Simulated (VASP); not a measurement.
# RbCl (Fm-3m): thermal expansion, part 2 of 5

How fast does RbCl expand on heating, by the quasi-harmonic approximation? The start is a cell from a database of measured crystal structures.

VASP 6.6.1; PBEsol; plane waves and PAW (Rb_sv, Cl).

So far. Step 3 (Second relaxation): Little changed from the start: no atom moved by 0.005 Å and no cell edge by 0.1 %. Step 4 (Static energy at fixed volume, volume scale 1): Little changed from the start: no atom moved by 0.005 Å and no cell edge by 0.1 %.

The database entry behind the starting cell differs from later determinations by our own check (about 0.5 % short), so it need not match the best structure at ambient conditions.

## (5) Force constants in the supercell, volume scale 1

System of this step: RbCl. The cell holds 54 atoms: 27 Rb and 27 Cl. Cell: a = 13.890 Å, b = 13.890 Å, c = 13.890 Å, α = 60.0°, β = 60.0°, γ = 60.0°. It derives from RbCl, repeated 3×3×3.

Small displacements in a supercell give the force constants. They are interpolated to a mesh of wave vectors without the zone centre, which gives the lowest and highest frequency on that mesh and the vibrational free energy at this volume. The dipole term, which lifts longitudinal modes in polar crystals, is left out.

INCAR

```
SYSTEM = RbCl
PREC = Accurate
ENCUT = 400
EDIFF = 1E-07
NELM = 100
ISMEAR = 0
SIGMA = 0.05
LREAL = .FALSE.
ALGO = Normal
GGA = PS
NBANDS = 264
LWAVE = .FALSE.
LCHARG = .FALSE.
KPAR = 4
IBRION = 6
NSW = 1
NFREE = 2
POTIM = 0.015
ISIF = 0
ADDGRID = .TRUE.
```

POSCAR

```
RbCl
1.0
    0.0000000000      9.8220000000      9.8220000000
    9.8220000000      0.0000000000      9.8220000000
    9.8220000000      9.8220000000      0.0000000000
Rb Cl
27 27
Direct
    0.0000000000      0.0000000000      0.0000000000
    0.0000000000      0.0000000000      0.3333333333
    0.0000000000      0.0000000000      0.6666666667
    0.0000000000      0.3333333333      0.0000000000
    0.0000000000      0.3333333333      0.3333333333
    0.0000000000      0.3333333333      0.6666666667
    0.0000000000      0.6666666667      0.0000000000
    0.0000000000      0.6666666667      0.3333333333
    0.0000000000      0.6666666667      0.6666666667
    0.3333333333      0.0000000000      0.0000000000
    0.3333333333      0.0000000000      0.3333333333
    0.3333333333      0.0000000000      0.6666666667
    0.3333333333      0.3333333333      0.0000000000
    0.3333333333      0.3333333333      0.3333333333
    0.3333333333      0.3333333333      0.6666666667
    0.3333333333      0.6666666667      0.0000000000
    0.3333333333      0.6666666667      0.3333333333
    0.3333333333      0.6666666667      0.6666666667
    0.6666666667      0.0000000000      0.0000000000
    0.6666666667      0.0000000000      0.3333333333
    0.6666666667      0.0000000000      0.6666666667
    0.6666666667      0.3333333333      0.0000000000
    0.6666666667      0.3333333333      0.3333333333
    0.6666666667      0.3333333333      0.6666666667
    0.6666666667      0.6666666667      0.0000000000
    0.6666666667      0.6666666667      0.3333333333
    0.6666666667      0.6666666667      0.6666666667
    0.1666666667      0.1666666667      0.1666666667
    0.1666666667      0.1666666667      0.5000000000
    0.1666666667      0.1666666667      0.8333333333
    0.1666666667      0.5000000000      0.1666666667
    0.1666666667      0.5000000000      0.5000000000
    0.1666666667      0.5000000000      0.8333333333
    0.1666666667      0.8333333333      0.1666666667
    0.1666666667      0.8333333333      0.5000000000
    0.1666666667      0.8333333333      0.8333333333
    0.5000000000      0.1666666667      0.1666666667
    0.5000000000      0.1666666667      0.5000000000
    0.5000000000      0.1666666667      0.8333333333
    0.5000000000      0.5000000000      0.1666666667
    0.5000000000      0.5000000000      0.5000000000
    0.5000000000      0.5000000000      0.8333333333
    0.5000000000      0.8333333333      0.1666666667
    0.5000000000      0.8333333333      0.5000000000
    0.5000000000      0.8333333333      0.8333333333
    0.8333333333      0.1666666667      0.1666666667
    0.8333333333      0.1666666667      0.5000000000
    0.8333333333      0.1666666667      0.8333333333
    0.8333333333      0.5000000000      0.1666666667
    0.8333333333      0.5000000000      0.5000000000
    0.8333333333      0.5000000000      0.8333333333
    0.8333333333      0.8333333333      0.1666666667
    0.8333333333      0.8333333333      0.5000000000
    0.8333333333      0.8333333333      0.8333333333
```

KPOINTS

```
Automatic mesh
0
Gamma
2 2 2
0 0 0
```

PAW data sets: Rb_sv and Cl (PBE family, release 64).

On the command line:

```sh
mpirun -np 12 vasp_std
```

What it wrote:

```text
[banner, memory and clock lines left out]
running   12 mpi-ranks, on    1 nodes
 distrk:  each k-point on    3 cores,    4 groups
 distr:  one band on    1 cores,    3 groups

 POSCAR found type information on POSCAR RbCl
 POSCAR found :  2 types and      54 ions
 [... a notice as in an earlier step ...]

|                                                                             |
|               ----> ADVICE to this user running VASP <----                  |
|                                                                             |
|     You have a (more or less) 'large supercell' and for larger cells it     |
|     might be more efficient to use real-space projection operators.         |
|     Therefore, try LREAL= Auto in the INCAR file.                           |
|     Mind: For very accurate calculation, you might also keep the            |
|     reciprocal projection scheme (i.e. LREAL=.FALSE.).                      |
|                                                                             |

 [... a notice as in an earlier step ...]

 LDA part: xc-table for (Slater+PW92), standard interpolation
 POSCAR, INCAR and KPOINTS ok, starting setup
 FFT: planning ... GRIDC
 FFT: planning ... GRID_SOFT
 FFT: planning ... GRID
 WAVECAR not read
 entering main loop
       N       E                     dE             d eps       ncg     rms          rms(c)
DAV:   1     0.298953460083E+04    0.29895E+04   -0.16393E+05  1584   0.115E+03
DAV:   2     0.133381166883E+03   -0.28562E+04   -0.27812E+04  2034   0.270E+02
DAV:   3    -0.184403188293E+03   -0.31778E+03   -0.31677E+03  1926   0.892E+01
DAV:   4    -0.193906658956E+03   -0.95035E+01   -0.94860E+01  2160   0.170E+01
DAV:   5    -0.194412850637E+03   -0.50619E+00   -0.50611E+00  2436   0.312E+00    0.156E+01
DAV:   6    -0.186254960065E+03    0.81579E+01   -0.18402E+01  1842   0.512E+00    0.124E+01
DAV:   7    -0.185778563222E+03    0.47640E+00   -0.44777E+00  2049   0.254E+00    0.738E+00
DAV:   8    -0.186106094526E+03   -0.32753E+00   -0.54836E-01  1911   0.118E+00    0.111E+00
DAV:   9    -0.186155036120E+03   -0.48942E-01   -0.20101E-01  1851   0.555E-01    0.501E-01
DAV:  10    -0.186181602473E+03   -0.26566E-01   -0.34775E-02  1722   0.290E-01    0.124E-01
DAV:  11    -0.186182365431E+03   -0.76296E-03   -0.25752E-03  2412   0.608E-02    0.879E-02
DAV:  12    -0.186182824898E+03   -0.45947E-03   -0.53511E-04  1767   0.361E-02    0.327E-02
DAV:  13    -0.186182872298E+03   -0.47400E-04   -0.93571E-05  2070   0.141E-02    0.119E-02
DAV:  14    -0.186182871494E+03    0.80379E-06   -0.72831E-06  2076   0.441E-03    0.672E-03
DAV:  15    -0.186182870874E+03    0.62029E-06   -0.14463E-06  1971   0.179E-03    0.159E-03
DAV:  16    -0.186182870835E+03    0.38464E-07   -0.40109E-07  1290   0.102E-03
   1 F= -.18618287E+03 E0= -.18618287E+03  d E =-.162477E-10
 Found     2 degrees of freedom:
 Finite differences POTIM= 0.01500 DOF=   2
 bond charge predicted
       N       E                     dE             d eps       ncg     rms          rms(c)
DAV:   1    -0.186181784651E+03    0.10862E-02   -0.42425E-01  2121   0.739E-01    0.926E-02
DAV:   2    -0.186182625650E+03   -0.84100E-03   -0.95257E-03  2244   0.121E-01    0.355E-02
DAV:   3    -0.186182675350E+03   -0.49700E-04   -0.73899E-04  3033   0.227E-02    0.203E-02
DAV:   4    -0.186182672193E+03    0.31567E-05   -0.11951E-05  2478   0.548E-03    0.128E-02
DAV:   5    -0.186182670533E+03    0.16603E-05   -0.43091E-06  2442   0.432E-03    0.567E-03
DAV:   6    -0.186182670394E+03    0.13917E-06   -0.29594E-06  2838   0.405E-03    0.225E-03
DAV:   7    -0.186182670396E+03   -0.28558E-08   -0.17448E-06  3144   0.296E-03    0.142E-03
DAV:   8    -0.186182670434E+03   -0.37373E-07   -0.33387E-07  2199   0.965E-04
   2 F= -.18618267E+03 E0= -.18618267E+03  d E =-.149958E-10
[...]
3 F= -.18618267E+03 E0= -.18618267E+03  d E =-.144682E-10
[...]
4 F= -.18618268E+03 E0= -.18618268E+03  d E =-.147450E-10
 Finite differences progress:
  Degree of freedom:   2/  2
  Displacement:        1/  2
  Total:               3/  4
 bond charge predicted
       N       E                     dE             d eps       ncg     rms          rms(c)
DAV:   1    -0.186177706271E+03    0.49768E-02   -0.16763E+00  2175   0.123E+00    0.451E-01
DAV:   2    -0.186183059649E+03   -0.53534E-02   -0.57419E-02  2316   0.273E-01    0.205E-01
DAV:   3    -0.186182871690E+03    0.18796E-03   -0.10025E-03  2919   0.389E-02    0.128E-01
DAV:   4    -0.186182696414E+03    0.17528E-03   -0.18356E-03  2550   0.614E-02    0.644E-02
DAV:   5    -0.186182706281E+03   -0.98673E-05   -0.32727E-04  2406   0.226E-02    0.290E-02
DAV:   6    -0.186182699023E+03    0.72581E-05   -0.11792E-05  2685   0.493E-03    0.222E-02
DAV:   7    -0.186182682477E+03    0.16546E-04   -0.83686E-05  2424   0.121E-02    0.105E-02
DAV:   8    -0.186182683164E+03   -0.68683E-06   -0.17383E-05  2604   0.772E-03    0.162E-02
DAV:   9    -0.186182683405E+03   -0.24118E-06   -0.34472E-06  2748   0.370E-03    0.111E-02
DAV:  10    -0.186182683156E+03    0.24902E-06   -0.41430E-07  2127   0.980E-04    0.988E-03
DAV:  11    -0.186182682798E+03    0.35751E-06   -0.16129E-06  2118   0.222E-03    0.405E-03
DAV:  12    -0.186182682756E+03    0.42724E-07   -0.57243E-07  2073   0.168E-03
   5 F= -.18618268E+03 E0= -.18618268E+03  d E =-.150009E-10
 Finite differences progress:
  Degree of freedom:   2/  2
  Displacement:        2/  2
  Total:               4/  4
```

Run time: 28 min. Hardware: 12 MPI ranks of Intel Xeon 6975P-C (Granite Rapids), shared host; peak memory 22 GiB.

From OUTCAR (step 5):

```text
   k-points           NKPTS =      3   k-points in BZ     NKDIM =      3   number of bands    NBANDS=    264

   ENCUT  =  400.0 eV  29.40 Ry    5.42 a.u.  22.65 22.65 22.65*2*pi/ulx,y,z

   NELECT =     432.0000    total number of electrons

 E-fermi :  -1.6679

 k-point     1 :       0.0000    0.0000    0.0000
  band No.  band energies     occupation
    ...
    212      -1.9844      2.00000
    213      -1.9844      2.00000
    214      -1.8936      2.00000
    215      -1.8936      2.00000
    216      -1.8936      2.00000
    217       2.9935      0.00000
    218       4.4969      0.00000
    219       4.4974      0.00000
    220       4.4974      0.00000
    221       4.4974      0.00000
    ...

 POSITION                                       TOTAL-FORCE (eV/Angst)
 -----------------------------------------------------------------------------------
      0.00000      0.00000      0.00000         0.000127      0.000599      0.000599
      3.27400      3.27400      0.00000        -0.001929      0.000000      0.000016
      6.54800      6.54800      0.00000         0.000132      0.000596     -0.000596
      3.27400      0.00000      3.27400        -0.001929      0.000016     -0.000000
      6.54800      3.27400      3.27400        -0.007230      0.000000     -0.000000
      9.82200      6.54800      3.27400         0.000449      0.000736     -0.000000
      6.54800      0.00000      6.54800         0.000132     -0.000596      0.000596
      9.82200      3.27400      6.54800         0.000449      0.000000      0.000736
     13.09600      6.54800      6.54800        -0.000038     -0.000001     -0.000001
      0.00000      3.27400      3.27400        -0.007972      0.000000     -0.000000
      3.27400      6.54800      3.27400        -0.001929     -0.000016     -0.000000
      6.54800      9.82200      3.27400         0.000454      0.000740     -0.000000
      3.27400      3.27400      6.54800        -0.001929      0.000000     -0.000016
      6.54800      6.54800      6.54800         0.000132      0.000596      0.000596
      9.82200      9.82200      6.54800         0.000127      0.000599     -0.000599
      6.54800      3.27400      9.82200         0.000454      0.000000      0.000740
      9.82200      6.54800      9.82200         0.000127     -0.000599      0.000599
     13.09600      9.82200      9.82200        -0.000038      0.000001      0.000001
      0.00000      6.54800      6.54800         0.000127     -0.000599     -0.000599
      3.27400      9.82200      6.54800        -0.000038      0.000001     -0.000001
      6.54800     13.09600      6.54800         0.000454      0.000000     -0.000740
      3.27400      6.54800      9.82200        -0.000038     -0.000001      0.000001
      6.54800      9.82200      9.82200         0.000132     -0.000596     -0.000596
      9.82200     13.09600      9.82200         0.000449      0.000000     -0.000736
[...]
-----------------------------------------------------------------------------------
    total drift:                                0.000712      0.000000     -0.000004

  FREE ENERGIE OF THE ION-ELECTRON SYSTEM (eV)
  ---------------------------------------------------
  free  energy   TOTEN  =      -186.1826827555 eV

  energy  without entropy=     -186.1826827555  energy(sigma->0) =     -186.18268276

 Eigenvectors and eigenvalues of the dynamical matrix
 ----------------------------------------------------

   1 f  =    4.534428 THz    28.490652 2PiTHz  151.252242 cm-1    18.752880 meV
             X         Y         Z           dx          dy          dz
      0.000000  0.000000  0.000000    -0.030535    0.030743    0.026502
      3.274000  3.274000  0.000000    -0.014154    0.047123   -0.006367
      6.548000  6.548000  0.000000    -0.047227    0.014051    0.016446
      3.274000  0.000000  3.274000     0.019978   -0.036259    0.077015
      6.548000  3.274000  3.274000     0.039473   -0.016764    0.047260
      9.822000  6.548000  3.274000     0.024904   -0.031332    0.088577
      6.548000  0.000000  6.548000    -0.074999    0.048458   -0.017961
      9.822000  3.274000  6.548000    -0.036999    0.086457   -0.029212
     13.096000  6.548000  6.548000    -0.073187    0.050270   -0.009514
      0.000000  3.274000  3.274000     0.021855   -0.038136   -0.042376
      3.274000  6.548000  3.274000     0.041350   -0.018641   -0.072131
      6.548000  9.822000  3.274000     0.026781   -0.033210   -0.030814
      3.274000  3.274000  6.548000     0.075482   -0.102023    0.011251
      6.548000  6.548000  6.548000     0.113481   -0.064024   -0.000000
      9.822000  9.822000  6.548000     0.077294   -0.100211    0.019699
      6.548000  3.274000  9.822000    -0.000990    0.001198   -0.065221
      9.822000  6.548000  9.822000     0.015391    0.017578   -0.098091
     13.096000  9.822000  9.822000    -0.017682   -0.015494   -0.075278
      0.000000  6.548000  6.548000    -0.040295    0.013754    0.009514
      3.274000  9.822000  6.548000    -0.002296    0.051753   -0.001737
      6.548000 13.096000  6.548000    -0.038483    0.015566    0.017961
      3.274000  6.548000  9.822000     0.031836   -0.031629    0.081645
      6.548000  9.822000  9.822000     0.048217   -0.015248    0.048776
      9.822000 13.096000  9.822000     0.015144   -0.048321    0.071589
[...]
13.096000 13.096000 16.370000     0.155886   -0.210698    0.023235
     16.370000 16.370000 16.370000     0.234362   -0.132222    0.000000

   2 f  =    4.534428 THz    28.490652 2PiTHz  151.252242 cm-1    18.752880 meV
             X         Y         Z           dx          dy          dz
      0.000000  0.000000  0.000000    -0.035584   -0.051574   -0.030294
      3.274000  3.274000  0.000000     0.074892    0.058903    0.044999
      6.548000  6.548000  0.000000    -0.015324   -0.031313   -0.032646
      3.274000  0.000000  3.274000     0.072258    0.026354    0.077547
      6.548000  3.274000  3.274000     0.005919   -0.039985   -0.023975
      9.822000  6.548000  3.274000    -0.009321   -0.055225   -0.026643
      6.548000  0.000000  6.548000    -0.044608   -0.024641   -0.039319
      9.822000  3.274000  6.548000    -0.035971   -0.016004   -0.065864
     13.096000  6.548000  6.548000     0.050628    0.070596    0.033306
      0.000000  3.274000  3.274000     0.024372    0.074240    0.095519
      3.274000  6.548000  3.274000    -0.041967    0.007901   -0.006003
      6.548000  9.822000  3.274000    -0.057207   -0.007339   -0.008672
      3.274000  3.274000  6.548000    -0.044602   -0.024648    0.026546
      6.548000  6.548000  6.548000    -0.035964   -0.016010   -0.000000
      9.822000  9.822000  6.548000     0.050635    0.070589    0.099170
      6.548000  3.274000  9.822000    -0.086491   -0.000666   -0.015344
      9.822000  6.548000  9.822000     0.023985    0.109810    0.059949
     13.096000  9.822000  9.822000    -0.066231    0.019594   -0.017696
      0.000000  6.548000  6.548000    -0.014664   -0.054585   -0.033306
      3.274000  9.822000  6.548000    -0.006027   -0.045948   -0.059852
      6.548000 13.096000  6.548000     0.080572    0.040652    0.039319
      3.274000  6.548000  9.822000    -0.008661   -0.078496   -0.027303
      6.548000  9.822000  9.822000     0.101815    0.031980    0.047990
      9.822000 13.096000  9.822000     0.011599   -0.058236   -0.029655
[...]
13.096000 13.096000 16.370000    -0.092111   -0.050903    0.054822
     16.370000 16.370000 16.370000    -0.074273   -0.033065    0.000000

   3 f  =    4.534428 THz    28.490652 2PiTHz  151.252242 cm-1    18.752880 meV
             X         Y         Z           dx          dy          dz
    [... 9114 further lines ...]
      9.822000  9.822000 16.370000     0.099060   -0.030608   -0.010188
     13.096000 13.096000 16.370000     0.099060   -0.030608   -0.010188
     16.370000 16.370000 16.370000     0.099060   -0.030608   -0.010188

 ELASTIC MODULI CONTR FROM IONIC RELAXATION (kBar)
 Direction    XX          YY          ZZ          XY          YZ          ZX
 --------------------------------------------------------------------------------
 XX           0.0000      0.0000      0.0000      0.0000      0.0000      0.0000
 YY           0.0000      0.0000      0.0000      0.0000      0.0000      0.0000
 ZZ           0.0000      0.0000      0.0000      0.0000      0.0000      0.0000
 XY           0.0000      0.0000      0.0000      0.0000      0.0000      0.0000
 YZ           0.0000      0.0000      0.0000      0.0000      0.0000      0.0000
 ZX           0.0000      0.0000      0.0000      0.0000      0.0000      0.0000
 --------------------------------------------------------------------------------

[... 1 part as in an earlier step ...]

[... 11 further parts left out ...]
```

The last energy, forces, stress and levels in OUTCAR belong to the last displaced cell, not to the cell of POSCAR.

Numbers from this step:

| Quantity | Value |
| --- | --- |
| electrons | 432 |
| bands | 264 |
| irreducible k-points | 3 |
| lowest frequency | 5.521 cm⁻¹ |
| highest frequency | 152.1 cm⁻¹ |
| zero point energy | 16.83 meV/atom |
| free energy 300 | -70.66 meV/atom |

Vibrational free energy against temperature:

```csv
temperature (K),vibrational free energy (meV/atom)
0,16.8
40,15.9
80,10.8
120,1.59
160,-10.8
200,-25.6
240,-42.4
280,-60.9
320,-80.8
360,-102
400,-124
440,-148
480,-172
520,-197
```

## (6) Static energy at fixed volume, volume scale 1.02

System of this step: RbCl. The structure is cubic, space group Fm-3m (No. 225). Conventional cell: a = 6.591 Å, b = 6.591 Å, c = 6.591 Å, α = 90.00°, β = 90.00°, γ = 90.00°. Nearest to Rb lie 6 Cl at 3.30 Å. Nearest to Cl lie 6 Rb at 3.30 Å. Farther neighbours and most contacts between anions are not listed.

INCAR

```
SYSTEM = RbCl
PREC = Accurate
ENCUT = 400
EDIFF = 1E-08
NELM = 100
ISMEAR = 0
SIGMA = 0.05
LREAL = .FALSE.
ALGO = Normal
GGA = PS
NBANDS = 14
LORBIT = 11
LWAVE = .FALSE.
LCHARG = .FALSE.
KPAR = 12
IBRION = 2
NSW = 30
ISIF = 4
EDIFFG = -0.002
```

POSCAR

```
RbCl
1.0
    0.0000000000      3.2956827511      3.2956827511
    3.2956827511      0.0000000000      3.2956827511
    3.2956827511      3.2956827511      0.0000000000
Rb Cl
1 1
Direct
    0.0000000000      0.0000000000      0.0000000000
    0.5000000000      0.5000000000      0.5000000000
```

KPOINTS

```
Automatic mesh
0
Gamma
9 9 9
0 0 0
```

On the command line:

```sh
mpirun -np 12 vasp_std
```

What it wrote:

```text
[... set-up lines as in an earlier step ...]
 entering main loop
       N       E                     dE             d eps       ncg     rms          rms(c)
DAV:   1     0.733099731496E+02    0.73310E+02   -0.58233E+03   980   0.800E+02
DAV:   2    -0.232882655967E+01   -0.75639E+02   -0.68321E+02  1374   0.160E+02
DAV:   3    -0.707720723597E+01   -0.47484E+01   -0.47264E+01  1298   0.422E+01
DAV:   4    -0.720320832368E+01   -0.12600E+00   -0.12597E+00  1436   0.686E+00
[...]
DAV:  14    -0.689428126920E+01   -0.47698E-08   -0.20385E-07  1022   0.283E-03    0.336E-04
DAV:  15    -0.689428122708E+01    0.42118E-07   -0.14055E-08   992   0.816E-04    0.217E-04
DAV:  16    -0.689428123313E+01   -0.60470E-08   -0.13923E-09   646   0.266E-04
   1 F= -.68942812E+01 E0= -.68942812E+01  d E =-.689428E+01
[...]
reached required accuracy - stopping structural energy minimisation
```

Run time: 3.4 s. Hardware: 12 MPI ranks; peak memory 2.1 GiB.

OUTCAR, selected parts (step 6):

```text
  Total       -0.1437321     -0.1437321     -0.1437321      0.0000000      0.0000000     -0.0000000
  in kB       -3.2166085     -3.2166085     -3.2166085      0.0000000      0.0000000     -0.0000000
  external PRESSURE =      -3.2166085 kB  Pullay stress =       0.0000000 kB

 POSITION                                       TOTAL-FORCE (eV/Angst)
 -----------------------------------------------------------------------------------
      0.00000      0.00000      0.00000        -0.000000     -0.000000      0.000000
      3.29568      3.29568      3.29568         0.000000      0.000000     -0.000000
 -----------------------------------------------------------------------------------
    total drift:                                0.000000      0.000000      0.000000

  FREE ENERGIE OF THE ION-ELECTRON SYSTEM (eV)
  ---------------------------------------------------
  free  energy   TOTEN  =        -6.8942812331 eV

  energy  without entropy=       -6.8942812331  energy(sigma->0) =       -6.89428123

[... 2 parts as in an earlier step ...]

[... 2 further parts left out ...]
[key lines of the parts left out:]
E-fermi :  -1.7489
```

Little changed from the start: no atom moved by 0.005 Å and no cell edge by 0.1 %.

(Part 2 of 5 ends here.)

[Lines on the potential files, build, host, timing and source positions are cut from VASP's logs without a mark.]

[Logs are printed without paths, hosts, clocks, repeated set-up lines and the standing remarks that a program may print on its own settings, such as how far it seeks lower states.]

[Hosts, paths, dates, database ids (printed as entryN), source tags and the programs' standing remarks are cut or masked in the printed files.]

[In band tables of VASP the shares of atoms and orbitals are scaled to a sum of 1 inside the atoms' spheres.]
